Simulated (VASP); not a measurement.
# TiAu (P-6m2) in VASP: notebook

Runs on TiAu. Level: PBEsol. Tasks: single point.

All numbers are computed with VASP 6.6.1; they aren't measurements. Logs are shortened: lines on timing, memory, paths and dates and some standing lists are left out, and cuts for length are marked.

**1. The structure**

Symmetry: P-6m2, No. 187, hexagonal system. The conventional cell has a = 3.006 Å, b = 3.006 Å, c = 4.584 Å, α = 90.00°, β = 90.00°, γ = 120.00°. Ti (site symmetry -6m2) is surrounded by 6 Au at 2.88 Å and 6 Ti at 3.01 Å. Au (site symmetry -6m2) is surrounded by 6 Ti at 2.88 Å and 6 Au at 3.01 Å.

Measurements of this composition are mostly on another form, of space group No. 51.

**2. Single point, PBEsol**

INCAR

```
SYSTEM = TiAu
ALGO = Normal ; EDIFF = 1E-7
ENCUT = 520 ; GGA = PS
ISIF = 2 ; ISMEAR = -1
LASPH = .TRUE. ; LCHARG = .FALSE.
LREAL = .FALSE. ; LWAVE = .FALSE.
NBANDS = 18 ; NELM = 60
PREC = Accurate ; SIGMA = 0.05
```

KPOINTS

```
k-points
0
G
  11 11 6
  0 0 0
```

POSCAR

```
TiAu
1.0
    3.0062545632      0.0000000000      0.0000000000
   -1.5031272816      2.6034927376      0.0000000000
    0.0000000000      0.0000000000      4.5841779385
Ti Au
1 1
Direct
    0.0000000000      0.0000000000      0.0000000000
    0.3333333333      0.6666666667      0.5000000000
```

Potentials or basis: VASP PAW PBE potentials, release 64 (Ti_sv, Au).

Launch:

```console
$ cat potpaw_PBE.64/Ti_sv/POTCAR potpaw_PBE.64/Au/POTCAR > POTCAR
$ mpirun -np 1 vasp_std > vasp.out
```

OUTCAR:

```text
SYSTEM = TiAu
   EDIFF = 1E-7
   ENCUT = 520
   GGA = PS
   ISIF = 2
   ISMEAR = -1
   LASPH = .TRUE.
   LREAL = .FALSE.
   NELM = 60
   PREC = Accurate

 ion  position               nearest neighbor table
   1  0.000  0.000  0.000-   2 2.88   2 2.88   2 2.88   2 2.88   2 2.88   2 2.88
   2  0.333  0.667  0.500-   1 2.88   1 2.88   1 2.88   1 2.88   1 2.88   1 2.88

  LATTYP: Found a hexagonal cell.
 ALAT       =     3.0062545632
 C/A-ratio  =     1.5248801597

  Lattice vectors:

 A1 = (   3.0062545632,   0.0000000000,   0.0000000000)
 A2 = (  -1.5031272816,   2.6034927376,   0.0000000000)
 A3 = (   0.0000000000,   0.0000000000,   4.5841779385)

Analysis of symmetry for initial positions (statically):
=====================================================================
 Subroutine PRICEL returns:
 Original cell was already a primitive cell.

 Routine SETGRP: Setting up the symmetry group for a
 hexagonal supercell.

 Subroutine GETGRP returns: Found 12 space group operations
 (whereof 12 operations were pure point group operations)
 out of a pool of 24 trial point group operations.

The static configuration has the point symmetry D_3h.

Analysis of symmetry for dynamics (positions and initial velocities):
=====================================================================
 Subroutine PRICEL returns:
 Original cell was already a primitive cell.

 Routine SETGRP: Setting up the symmetry group for a
 hexagonal supercell.

 Subroutine GETGRP returns: Found 12 space group operations
 (whereof 12 operations were pure point group operations)
 out of a pool of 24 trial point group operations.

The dynamic configuration has the point symmetry D_3h.

 Subroutine INISYM returns: Found 12 space group operations
 (whereof 12 operations are pure point group operations),
 and found     1 'primitive' translations

----------------------------------------------------------------------------------------

                                     Primitive cell

  volume of cell :      35.8793

  direct lattice vectors                    reciprocal lattice vectors
     3.006254563  0.000000000  0.000000000     0.332639828  0.192049700  0.000000000
    -1.503127282  2.603492738  0.000000000     0.000000000  0.384099401  0.000000000
     0.000000000  0.000000000  4.584177938     0.000000000  0.000000000  0.218141620

  length of vectors
     3.006254563  3.006254490  4.584177938     0.384099391  0.384099401  0.218141620

  position of ions in fractional coordinates (direct lattice)
     0.000000000  0.000000000  0.000000000
     0.333333333  0.666666667  0.500000000

  ion indices of the primitive-cell ions
   primitive index   ion index
                 1           1
                 2           2

----------------------------------------------------------------------------------------

 KPOINTS: k-points

Automatic generation of k-mesh.
 Grid dimensions read from file:
 generate k-points for:   11   11    6

 Generating k-lattice:

  Cartesian coordinates                     Fractional coordinates (reciprocal lattice)
     0.030239984  0.017459064  0.000000000     0.090909091 -0.000000000  0.000000000
     0.000000000  0.034918127  0.000000000     0.000000000  0.090909091  0.000000000
     0.000000000  0.000000000  0.036356937     0.000000000  0.000000000  0.166666667

  Length of vectors
     0.034918126  0.034918127  0.036356937

  Shift w.r.t. Gamma in fractional coordinates (k-lattice)
     0.000000000  0.000000000  0.000000000

 Subroutine IBZKPT returns following result:
 ===========================================

 Found     64 irreducible k-points:

 Following reciprocal coordinates:
            Coordinates               Weight
  0.000000  0.000000  0.000000      1.000000
  0.090909  0.000000  0.000000      6.000000
  0.181818  0.000000  0.000000      6.000000
  0.272727  0.000000  0.000000      6.000000
  0.363636  0.000000  0.000000      6.000000
  0.454545  0.000000  0.000000      6.000000
[... 16 lines left out ...]
  0.090909  0.090909  0.166667     12.000000
  0.181818  0.090909  0.166667     24.000000
 [... further k-points ...]
   k-points           NKPTS =     64   k-points in BZ     NKDIM =     64   number of bands    NBANDS=     18
   number of dos      NEDOS =    301   number of ions     NIONS =      2
   total plane-waves  NPLWV =  20736
   dimension x,y,z NGX =    24 NGY =   24 NGZ =   36
   dimension x,y,z NGXF=    48 NGYF=   48 NGZF=   72
   ions per type =               1   1
   NGX,Y,Z   is equivalent  to a cutoff of  13.27, 13.27, 13.06 a.u.
   NGXF,Y,Z  is equivalent  to a cutoff of  26.54, 26.54, 26.11 a.u.
 SYSTEM =  TiAu
   PREC   = accura    normal or accurate (medium, high low for compatibility)
   ISTART =      0    job   : 0-new  1-cont  2-samecut
   ICHARG =      2    charge: 1-file 2-atom 10-const
   ISPIN  =      1    spin polarized calculation?
   LNONCOLLINEAR =      F non collinear calculations
   LSORBIT =      F    spin-orbit coupling
   LASPH  =      T    aspherical Exc in radial PAW
   ENCUT  =  520.0 eV  38.22 Ry    6.18 a.u.   5.59  5.59  8.52*2*pi/ulx,y,z
   NELM   =     60;   NELMIN=  2; NELMDL= -5     # of ELM steps
   EDIFF  = 0.1E-06   stopping-criterion for ELM
   LREAL  =      F    real-space projection
   EDIFFG = 0.1E-05   stopping-criterion for IOM
   NSW    =      0    number of steps for IOM
   IBRION =     -1    ionic relax: 0-MD 1-quasi-New 2-CG
   NFREE  =      0    steps in history (QN), initial steepest desc. (CG)
   ISIF   =      2    stress and relaxation
   ISYM   =      2    0-nonsym 1-usesym 2-fastsym
   POTIM  = 0.5000    time-step for ionic-motion
   TEBEG  =    0.0;   TEEND  =   0.0 temperature during run
   PSTRESS=    0.0 pullay stress
   NELECT =      23.0000    total number of electrons
   NUPDOWN=      -1.0000    fix difference up-down
   EMIN   =  10.00;   EMAX   =-10.00  energy-range for DOS
   EFERMI =   0.00;   METHOD = LEGACY
   ISMEAR =    -1;   SIGMA  =   0.05  broadening in eV -4-tet -1-fermi 0-gaus
   EFERMI_NEDOS =   21; number of points for ismear=-14 and -15
   IALGO  =     38    algorithm
   IMIX   =      4    mixing-type and parameters
     AMIX     =   0.40;   BMIX     =  1.00
     AMIX_MAG =   1.60;   BMIX_MAG =  1.00
  volume/ion in A,a.u.               =      17.94       121.06
  Fermi-wavevector in a.u.,A,eV,Ry     =   1.411572  2.667484 27.110076  1.992534
  Thomas-Fermi vector in A             =   2.533409
   LORBIT       =      0    0 simple, 1 ext, 2 COOP (PROOUT), +10 PAW based schemes
   GGA     = PS    functional components
   LHFCALC =     F    Hartree Fock is set to
   AEXX    =    0.0000 exact exchange contribution
   IVDW    =     0    specifies the selected vdW correction
   LEPSILON=     F    determine dielectric tensor
   LRPA    =     F    only Hartree local field effects (RPA)
 non-spin polarized calculation
  energy-cutoff  :      520.00
  volume of cell :       35.88
 maximum number of plane-waves:      1007
 NGX is ok and might be reduce to    24
   NGX = 11   NGY = 11   NGZ = 17

 number of electron      23.0000010 magnetization

 Free energy of the ion-electron system (eV)
  ---------------------------------------------------
  ext. energy  EPLUGINS =         0.00000000
  ---------------------------------------------------
  free energy    TOTEN  =       -12.54217826 eV

  energy without entropy =      -12.51310067  energy(sigma->0) =      -12.52763947

 E-fermi :   8.4347     XC(G=0): -12.0302

 val. band max:        8.4304588734   @ k =   0.0909   0.0000   0.0000
 cond. band min:       8.4405667603   @ k =   0.3636   0.1818   0.1667
 fundamental gap:      0.0101078869
 Fermi energy:         8.4347196151

 k-point     1 :       0.0000    0.0000    0.0000
  band No.  band energies     occupation
      1     -48.4387      2.00000
      2     -24.8854      2.00000
      3     -24.5204      2.00000
      4     -24.5204      2.00000
      5      -0.0335      2.00000
      6       2.4946      2.00000
[... 10 lines left out ...]
     17      14.6803      0.00000
     18      22.2970      0.00000

 k-point     2 :       0.0909    0.0000    0.0000
  band No.  band energies     occupation
      1     -48.4344      2.00000
      2     -24.8813      2.00000
      3     -24.5506      2.00000
      4     -24.5273      2.00000
      5       0.2024      2.00000
      6       2.5988      2.00000
[... 10 lines left out ...]
     17      14.6699      0.00000
     18      22.0785      0.00000

 k-point     3 :       0.1818    0.0000    0.0000
  band No.  band energies     occupation
      1     -48.4229      2.00000
      2     -24.8703      2.00000
      3     -24.6309      2.00000
      4     -24.5459      2.00000
      5       0.8633      2.00000
      6       2.8401      2.00000
[... 10 lines left out ...]
     17      14.6509      0.00000
     18      19.7264      0.00000

 k-point     4 :       0.2727    0.0000    0.0000
  band No.  band energies     occupation
      1     -48.4077      2.00000
      2     -24.8558      2.00000
      3     -24.7349      2.00000
      4     -24.5701      2.00000
      5       1.7091      2.00000
      6       2.9824      2.00000
[... 10 lines left out ...]
     17      14.6779      0.00000
     18      16.8103      0.00000

 k-point     5 :       0.3636    0.0000    0.0000
  band No.  band energies     occupation
      1     -48.3937      2.00000
      2     -24.8424      2.00000
      3     -24.8292      2.00000
      4     -24.5922      2.00000
      5       2.0902      2.00000
      6       3.1117      2.00000
[... 10 lines left out ...]
     17      14.9596      0.00000
     18      15.1384      0.00000

 k-point     6 :       0.4545    0.0000    0.0000
  band No.  band energies     occupation
      1     -48.3853      2.00000
      2     -24.8848      2.00000
      3     -24.8345      2.00000
      4     -24.6053      2.00000
      5       2.0713      2.00000
      6       2.8895      2.00000
[... 10 lines left out ...]
     17      15.3811      0.00000
     18      16.4083      0.00000

 k-point     7 :       0.0909    0.0909    0.0000
  band No.  band energies     occupation
      1     -48.4265      2.00000
      2     -24.8738      2.00000
      3     -24.6040      2.00000
      4     -24.5419      2.00000
      5       0.6552      2.00000
      6       2.7824      2.00000
[... 10 lines left out ...]
     17      14.6563      0.00000
     18      20.9523      0.00000

 k-point     8 :       0.1818    0.0909    0.0000
  band No.  band energies     occupation
      1     -48.4131      2.00000
      2     -24.8610      2.00000
      3     -24.6915      2.00000
      4     -24.5679      2.00000
      5       1.4606      2.00000
      6       3.0143      2.00000
[... 10 lines left out ...]
     17      14.6698      0.00000
     18      18.2303      0.00000
[... 229 lines left out ...]
     17      16.0655      0.00000
     18      19.8883      0.00000

 k-point    20 :       0.2727    0.0000    0.1667
  band No.  band energies     occupation
      1     -48.4076      2.00000
      2     -24.8569      2.00000
      3     -24.7345      2.00000
      4     -24.5702      2.00000
      5       1.8161      2.00000
      6       3.0301      2.00000
[... 10 lines left out ...]
     17      16.1990      0.00000
     18      17.2855      0.00000

 k-point    21 :       0.3636    0.0000    0.1667
  band No.  band energies     occupation
      1     -48.3937      2.00000
      2     -24.8430      2.00000
      3     -24.8286      2.00000
      4     -24.5924      2.00000
      5       2.1118      2.00000
      6       2.9541      2.00000
[... 10 lines left out ...]
     17      14.4529      0.00000
     18      17.1186      0.00000

 k-point    22 :       0.4545    0.0000    0.1667
  band No.  band energies     occupation
      1     -48.3854      2.00000
      2     -24.8842      2.00000
      3     -24.8345      2.00000
      4     -24.6055      2.00000
      5       2.0786      2.00000
      6       2.7819      2.00000
[... 10 lines left out ...]
     17      14.4099      0.00000
     18      16.6874      0.00000

 k-point    23 :       0.0909    0.0909    0.1667
  band No.  band energies     occupation
      1     -48.4264      2.00000
      2     -24.8756      2.00000
      3     -24.6039      2.00000
      4     -24.5420      2.00000
      5       0.8295      2.00000
      6       2.8621      2.00000
[... 10 lines left out ...]
     17      16.0105      0.00000
     18      21.0763      0.00000

 k-point    24 :       0.1818    0.0909    0.1667
  band No.  band energies     occupation
      1     -48.4131      2.00000
      2     -24.8623      2.00000
      3     -24.6912      2.00000
      4     -24.5680      2.00000
      5       1.6071      2.00000
      6       3.0721      2.00000
[... 10 lines left out ...]
     17      16.2523      0.00000
     18      18.4891      0.00000

 [... further k-points ...]
[... 5 lines left out ...]
  --------------------------------------------------------------------------------------
  -------------------------------------------------------------------------------------
  Total       -1.9831405     -1.9831403     -2.3706923      0.0000000      0.0000000      0.0000000
  in kB      -88.5565044    -88.5564986   -105.8625079      0.0000000      0.0000000      0.0000000
  external PRESSURE =     -94.3251703 kB  Pullay stress =       0.0000000 kB

 VOLUME and BASIS-vectors are now :
 -----------------------------------------------------------------------------
  energy-cutoff  :      520.00
  volume of cell :       35.88
      direct lattice vectors                 reciprocal lattice vectors
     3.006254563  0.000000000  0.000000000     0.332639828  0.192049700  0.000000000
    -1.503127282  2.603492738  0.000000000     0.000000000  0.384099401  0.000000000
     0.000000000  0.000000000  4.584177938     0.000000000  0.000000000  0.218141620

 POSITION                                       TOTAL-FORCE (eV/Angst)
 -----------------------------------------------------------------------------------
      0.00000      0.00000      0.00000        -0.000000     -0.000000      0.000000
     -0.00000      1.73566      2.29209         0.000000      0.000000      0.000000
 -----------------------------------------------------------------------------------
    total drift:                                0.000000     -0.000000     -0.000000

  FREE ENERGIE OF THE ION-ELECTRON SYSTEM (eV)
  ---------------------------------------------------
  free  energy   TOTEN  =       -12.5421782633 eV

  energy  without entropy=      -12.5131006675  energy(sigma->0) =      -12.52763947
```

Wall time 30 s (1 thread of Intel Xeon Platinum 8259CL at 2.50GHz (Skylake/Cascade Lake), shared host); peak memory 0.18 GiB.

What came out:

| Item | Value |
| --- | --- |
| Free energy | -12.5422 eV |
| Pressure | -9.4 GPa |
| Band gap on the k mesh | none (metal or under the smearing width) |

Stress tensor (GPa, compression positive):
```
 -8.86   0.00   0.00
  0.00  -8.86   0.00
  0.00   0.00 -10.59
```

Caveat: the PAW data sets were made with another functional, which shifts forces and pressure a little. The run has no spin-orbit coupling, so splittings on Au are missing.

**3. Single point, PBEsol**

This run uses another cell than the first one, of 18.29 Å³/atom, 1.020 times its volume.

INCAR

```
  PREC = Accurate
  ENCUT = 520
  EDIFF = 1E-7
  ISMEAR = -1
  SIGMA = 0.05
  LREAL = F
  LASPH = T
  NELM = 100
  ALGO = Normal
  ISIF = 2
  LWAVE = F
  LCHARG = F
  GGA = PS
  NBANDS = 18
```

KPOINTS

```
Automatic mesh
0
Gamma
  11 11 6
```

POSCAR

```
TiAu
1.0
    3.0257762437      0.0000000000      0.0000000000
   -1.5128881218      2.6203990083      0.0000000000
    0.0000000000      0.0000000000      4.6139461619
Ti Au
1 1
Direct
    0.0000000000      0.0000000000      0.0000000000
    0.3333333333      0.6666666667      0.5000000000
```

Potentials or basis: VASP PAW PBE potentials, release 64 (Ti_sv, Au).

Launch:

```console
$ cat potpaw_PBE.64/Ti_sv/POTCAR potpaw_PBE.64/Au/POTCAR > POTCAR
$ mpirun -np 1 vasp_std > vasp.out
```

It took 32 s on 1 thread of Intel Xeon Platinum 8259CL at 2.50GHz (Skylake/Cascade Lake), shared host; peak memory 0.18 GiB.

It converged, with:

| Property | Result |
| --- | --- |
| Free energy | -12.4970 eV |
| Pressure | -11.3 GPa |
| Band gap on the k mesh | none (metal or under the smearing width) |

Stress tensor (GPa, compression positive):
```
-10.50   0.00   0.00
  0.00 -10.50   0.00
  0.00   0.00 -12.90
```

Levels at points of the mesh, in eV from the Fermi level:
```
           k point  band 8  band 9  band 10  band 11  band 12  band 13  band 14  band 15
(0.00, 0.00, 0.00)   -4.49   -3.62    -3.62    -0.92     0.11     0.78     0.78     2.07
(0.00, 0.00, 0.50)   -4.54   -4.54    -3.65    -3.65    -0.11     1.02     1.02     2.05
```

Caveat: the PAW data sets were made with another functional, which shifts forces and pressure a little. The run has no spin-orbit coupling, so splittings on Au are missing.

(Part 1 of 2 ends here.)
